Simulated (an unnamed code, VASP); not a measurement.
# WC (Qusongite) in two plane-wave programs

Wanted: the spread between two codes on one cell, functional and k mesh. The cell is taken from a series of runs on this material, whose earlier steps may have relaxed, scaled, displaced or heated it; both programs get it as it stands.

Method: plane waves, with VASP 6.6.1 beside it; PBE, in the unnamed code.

## (1) The structure

Symmetry: P-6m2, No. 187, hexagonal system. The conventional cell has a = 2.922 Å, b = 2.922 Å, c = 2.848 Å, α = 90.00°, β = 90.00°, γ = 120.00°. Nearest to W lie 6 C at 2.21 Å. C has 6 W at 2.21 Å nearest. Farther neighbours are not listed.

## (2) the unnamed code: zone-centre phonons, PBE

The unnamed code runs on its PAW soft_1 files.

Second derivatives magnify differences that forces hide, and they need a tight electronic threshold.

File input.yaml:

```yaml
crystal:
  lattice:
    - [2.9218771995, 0.0, 0.0]
    - [-1.4609385998, 2.5304198815, 0.0]
    - [0.0, 0.0, 2.8478469372]
  atoms:
    - { symbol: W, position: [0.0, 0.0, 0.0] }
    - { symbol: C, position: [0.6666666667, 0.3333333333, 0.5] }
kpoints:
  mp_grid: { grid: [9, 9, 8] }
hamiltonian:
  xc: pbe
  pseudopotentials: { kind: paw, paw: { folder: soft_1 } }
scf:
  occupations: { method: methfessel_paxton, width: 0.2 }
output:
  eigenvalues: true
phonons:
  method: dfpt
  qmesh: [3, 3, 2]
  temperatures: { t_max: 1000, t_step: 50 }
  qpath:
    path:
      - [[0.0, 0.0, 0.0], [0.5, 0.0, 0.0], [0.33333333, 0.33333333, 0.0], [0.0, 0.0, 0.0], [0.0, 0.0, 0.5], [0.5, 0.0, 0.5], [0.33333333, 0.33333333, 0.5], [0.0, 0.0, 0.5]]
      - [[0.5, 0.0, 0.5], [0.5, 0.0, 0.0]]
    npoints: 6
  electrical_resistivity:
    mesh: [12, 12, 12]
    temperatures: [20.0, 50.0, 80.0, 100.0, 150.0, 200.0, 273.0, 300.0, 400.0, 500.0, 600.0, 800.0]
  superconductivity: { mesh: [12, 12, 12] }
```

On the command line:

```bash
> dft run input.yaml --threads 16 --pin off --max-ram 92160MiB --backend cuda --events-out ev --progress --plain --runs-dir out --max-vram 78GiB
```

Numbers of over 12 decimals in the logs are rounded to 6 here.

Log:

```text
Warning: phonons: the dynamical matrix that this run interpolates holds no multipole term above the dipole-dipole one, and a site of this crystal is no centre of inversion, so its interpolated transverse optical and acoustic branches and sound speeds can stay off near Gamma, and the density of states and the thermodynamics with them. What a run solves at a wave vector of phonons.qpoints, Gamma apart, where the deck admits one, is free of this, and under fd what a larger phonons.supercell samples
Engine: dft, aarch64-unknown-linux-gnu
Pseudopotentials: kind: paw
Pseudopotential: W, paw, valence charge 14, recommended cutoff 420 eV (normal), soft_1/W.paw
Pseudopotential: C, paw, valence charge 4, recommended cutoff 420 eV (normal), soft_1/C.paw
Functional definition: PBE
  parameter kappa = 0.804
  parameter beta = 0.066725
  exchange = pbe_x(kappa = kappa, mu = beta*pi^2/3)
  correlation = pbe_c(beta = beta)
[...]
Crystal: 2 atoms, lattice volume = 21.056 Å³
Basis set: ecut = 420 eV, 405 PW (Γ), exchange–correlation on 40×40×40 points (8 copies of the dense FFT grid, shifted against one another)
Bands: 13, of which v1, the nominal top of the filled ones, is band 9 counted from 1 (8 counted from 0)
Symmetry: 12 space group operations
k-points: 60 of 648 (time reversal used)
Non-local potential: W, projectors of the file, l = 0: 3, l = 1: 2, l = 2: 2, l = 3: 1
Non-local potential: C, projectors of the file, l = 0: 2, l = 1: 2, l = 2: 1
PAW form: soft (Blöchl's): semilocal exchange-correlation on the pseudo side does not see the compensation charge
PAW one-centre angular grid: W, 590 points (default); XC on 64 Gauss nodes
PAW one-centre angular grid: C, 110 points (default); XC on 64 Gauss nodes
Initial density: superposition of atomic densities (chi_scale 0.1, normalization cell, long waves kept (reshape's long-wave potential 0.00 eV rms))
Initial wavefunctions: pseudopotential atomic-orbital guess
[...]
Functional: x = pbe(κ = 0.804, μ = 0.219515), c = pbe(β = 0.066725)
SCF iter   1: F=—  HF=-10638.471633 eV  |F-HF|=—  |Δ(HF+E_count)|=         —  Δρ=1.36e-1  dr2=5.31e0  ethr=3.10e-3  ⟨swp⟩=5.0  Hψ=3949  notcnv=0
preconditioner: auto → none  [insulator: Δε(μ)=0.260 eV  Ē_g=10.681 eV  σ=0.200 eV  W_gap=0.88  n_scr=8 (ndim 8)  ℏωp=25.6 eV  f_vac=0.000  D(μ)=0.09/eV (n_scr^D=0)  ε∞_Penn≈6.7]
SCF iter   2: F=—  HF=-10637.328427 eV  |F-HF|=—  |Δ(HF+E_count)|=    1.14e0  S|Δr|=    0.00e0  Δρ=5.29e-2  dr2=7.71e-1  ethr=3.10e-3  ⟨swp⟩=2.5  Hψ=1760  notcnv=0
[...]
SCF iter   9: F=-10637.157413 eV  HF=-10637.157413 eV  |F-HF|=3.64e-12  |Δ(HF+E_count)|=  1.82e-12  S|Δr|=    0.00e0  Δρ=4.43e-8  dr2=1.63e-13  ethr=1.00e-12  ⟨swp⟩=5.0  Hψ=2937  notcnv=0
SCF 1 converged in 9 iterations: F = -10637.157413 eV  dr2 = 1.63e-13
  greatest PAW one-centre occupation: 0.999 electrons in one spin orbital (limit 2), on the W atom at site 0 (counted from 0), in its partial waves of l = 0
[...]
iter 1 solved again at ethr=6.97e-10 eV; its pass at ethr=3.10e-3 eV (dr2=1.25e-7 eV) is discarded
SCF iter   1: F=—  HF=-10637.157413 eV  |F-HF|=—  |Δ(HF+E_count)|=         —  Δρ=9.81e-8  dr2=1.90e-12  ethr=6.97e-10  ⟨swp⟩=3.4  Hψ=6696  notcnv=0
preconditioner: auto → none  [metal: Δε(μ)=0.069 eV  Ē_g=9.966 eV  σ=0.200 eV  W_gap=0.28  n_scr=8 (ndim 8)  ℏωp=25.6 eV  f_vac=0.000  D(μ)=0.46/eV (n_scr^D=0)]
SCF iter   2: F=-10637.157413 eV  HF=-10637.157413 eV  |F-HF|=0.00e0  |Δ(HF+E_count)|=  5.57e-10  S|Δr|=    0.00e0  Δρ=7.10e-8  dr2=1.05e-12  ethr=1.00e-12  ⟨swp⟩=5.1  Hψ=2881  notcnv=0
SCF 2 converged in 2 iterations: F = -10637.157413 eV  dr2 = 1.05e-12
phonons: the bands overlap, so this run is a metal and interpolates without the dipole-dipole term. If the crystal is really an insulator or semiconductor, its LO-TO splitting is missing
[...]
NSCF: frozen V_eff on 60 k-points, pencils in batches of 32, up to order 52
[...]
NSCF: frozen V_eff on 60 k-points
[...]
SCF 3 converged in 9 iterations: F = -10637.157413 eV  dr2 = 1.59e-13
[...]
SCF converged after 9 iterations
[...]
Hall coefficient in a weak field at 50 K (a third of the trace): 2.262e-9 m³/C (how far it moves between the two finest meshes is not known); by each state's relaxation time: 2.540e-9 m³/C; by a constant relaxation time: 1.367e-9 m³/C
  mean free path at 80 K (of a tensor a third of its trace): 522 nm by what each carries, 409 by the Fermi surface alone
  Hall coefficient in a weak field at 80 K (a third of the trace): 1.835e-9 m³/C (how far it moves between the two finest meshes is not known); by each state's relaxation time: 1.962e-9 m³/C; by a constant relaxation time: 1.357e-9 m³/C
  mean free path at 100 K (of a tensor a third of its trace): 275 nm by what each carries, 222 by the Fermi surface alone
  Hall coefficient in a weak field at 100 K (a third of the trace): 1.750e-9 m³/C (how far it moves between the two finest meshes is not known); by each state's relaxation time: 1.795e-9 m³/C; by a constant relaxation time: 1.353e-9 m³/C
  mean free path at 150 K (of a tensor a third of its trace): 106 nm by what each carries, 89.3 by the Fermi surface alone
  Hall coefficient in a weak field at 150 K (a third of the trace): 1.635e-9 m³/C (how far it moves between the two finest meshes is not known); by each state's relaxation time: 1.586e-9 m³/C; by a constant relaxation time: 1.346e-9 m³/C
  mean free path at 200 K (of a tensor a third of its trace): 58.5 nm by what each carries, 50.5 by the Fermi surface alone
  Hall coefficient in a weak field at 200 K (a third of the trace): 1.550e-9 m³/C (how far it moves between the two finest meshes is not known); by each state's relaxation time: 1.478e-9 m³/C; by a constant relaxation time: 1.341e-9 m³/C
  mean free path at 273 K (of a tensor a third of its trace): 32.6 nm by what each carries, 28.9 by the Fermi surface alone
  Hall coefficient in a weak field at 273 K (a third of the trace): 1.449e-9 m³/C (how far it moves between the two finest meshes is not known); by each state's relaxation time: 1.372e-9 m³/C; by a constant relaxation time: 1.337e-9 m³/C
  mean free path at 300 K (of a tensor a third of its trace): 27.7 nm by what each carries, 24.7 by the Fermi surface alone
  Hall coefficient in a weak field at 300 K (a third of the trace): 1.419e-9 m³/C (how far it moves between the two finest meshes is not known); by each state's relaxation time: 1.342e-9 m³/C; by a constant relaxation time: 1.335e-9 m³/C
  mean free path at 400 K (of a tensor a third of its trace): 17.7 nm by what each carries, 16.0 by the Fermi surface alone
  Hall coefficient in a weak field at 400 K (a third of the trace): 1.339e-9 m³/C (how far it moves between the two finest meshes is not known); by each state's relaxation time: 1.263e-9 m³/C; by a constant relaxation time: 1.327e-9 m³/C
  mean free path at 500 K (of a tensor a third of its trace): 13.0 nm by what each carries, 11.9 by the Fermi surface alone
  Hall coefficient in a weak field at 500 K (a third of the trace): 1.288e-9 m³/C (how far it moves between the two finest meshes is not known); by each state's relaxation time: 1.213e-9 m³/C; by a constant relaxation time: 1.316e-9 m³/C
  mean free path at 600 K (of a tensor a third of its trace): 10.3 nm by what each carries, 9.51 by the Fermi surface alone
  Hall coefficient in a weak field at 600 K (a third of the trace): 1.254e-9 m³/C (how far it moves between the two finest meshes is not known); by each state's relaxation time: 1.179e-9 m³/C; by a constant relaxation time: 1.302e-9 m³/C
  mean free path at 800 K (of a tensor a third of its trace): 7.33 nm by what each carries, 6.86 by the Fermi surface alone
  Hall coefficient in a weak field at 800 K (a third of the trace): 1.189e-9 m³/C (how far it moves between the two finest meshes is not known); by each state's relaxation time: 1.109e-9 m³/C; by a constant relaxation time: 1.265e-9 m³/C
  the resistivity times a path that all electrons share, by the Fermi surface of the deck's mesh alone (a third of the trace): 3.119e-15 Ω·m²
  not converged in the mesh (λ; λ_tr; the resistivity at 20 K by 92.07 %; the resistivity at 50 K by 40.52 %; the resistivity at 80 K by 62.06 %; the resistivity at 100 K by 70.94 %; the resistivity at 150 K by 76.93 %; the resistivity at 200 K by 72.27 %; the resistivity at 273 K by 64.09 %; the resistivity at 300 K by 61.73 %; the resistivity at 400 K by 56.28 %; the resistivity at 500 K by 53.29 %; the resistivity [...]
  vibrations of 18 cells: unjudged by the run; compare a larger repeat
  the changes of the potential over all sites missed a rigid shift's by 0.00 % (the site terms' by 0.03 %)
  between the force constants' wavevectors the phonons are obtained by Fourier interpolation alone: along a vector of fewer than three repeats the shortest translation of the supercell is 5.696 Å, and under 7.500 Å the phonon self-energy is left out by default: enlarge phonons.supercell (under dfpt, phonons.qmesh)
[the section on superconductivity is kept apart]
```

Wall time 7.6 s (1 × NVIDIA GB200 (shared by up to 2 runs) with 16 threads of Arm Neoverse V2, shared host); peak memory 1.2 GiB.

[end of part 1 of 2]

[Lines on the potential files, build, host, timing and source positions are cut from VASP's logs without a mark.]

[Logs are printed without paths, hosts, clocks, repeated set-up lines and the standing remarks that a program may print on its own settings, such as how far it seeks lower states.]

[Hosts, paths, dates, database ids (printed as entryN), source tags and the programs' standing remarks are cut or masked in the printed files.]

[VASP runs that did not converge can be left out without a line of their own.]
